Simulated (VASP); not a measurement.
A run of VASP 6.6.1:

Contents of INCAR:

```
  PREC = Accurate
  ENCUT = 520
  EDIFF = 1E-7
  ISMEAR = -1
  SIGMA = 0.05
  LREAL = False
  LASPH = True
  NELM = 80
  ALGO = Normal
  ISIF = 2
  LWAVE = False
  LCHARG = False
  GGA = PE
  NBANDS = 25
```

KPOINTS

```
Automatic mesh
0
Gamma
  10 10 10
```

File POSCAR:

```
ScCuO2
1.0
    1.6077500000      0.9282348953      5.6963333333
   -1.6077500000      0.9282348953      5.6963333333
    0.0000000000     -1.8564697906      5.6963333333
Cu Sc O
1 1 2
Direct
    0.0040100000     -0.0024300000      0.0002330000
    0.4845080000      0.5138060000      0.4990340000
    0.8860420000      0.8917240000      0.8918030000
    0.1077150000      0.1059190000      0.0994550000
```

Potentials or basis: VASP PAW PBE potentials, release 64 (Cu, Sc_sv, O).

Launch:

```bash
$ cat potpaw_PBE.64/Cu/POTCAR potpaw_PBE.64/Sc_sv/POTCAR potpaw_PBE.64/O/POTCAR > POTCAR
$ mpirun -np 1 vasp_std > vasp.out
```

Hardware: 1 thread of Intel(R) Xeon(R) 6975P-C (Granite Rapids) (shared host).

Problem. Estimate the wall time of this run.

Solution. Run time: 24 min on 1 thread of Intel(R) Xeon(R) 6975P-C (Granite Rapids), with other jobs on the host, peak memory 0.81 GiB. Counts: scf iterations 17, k points 504.
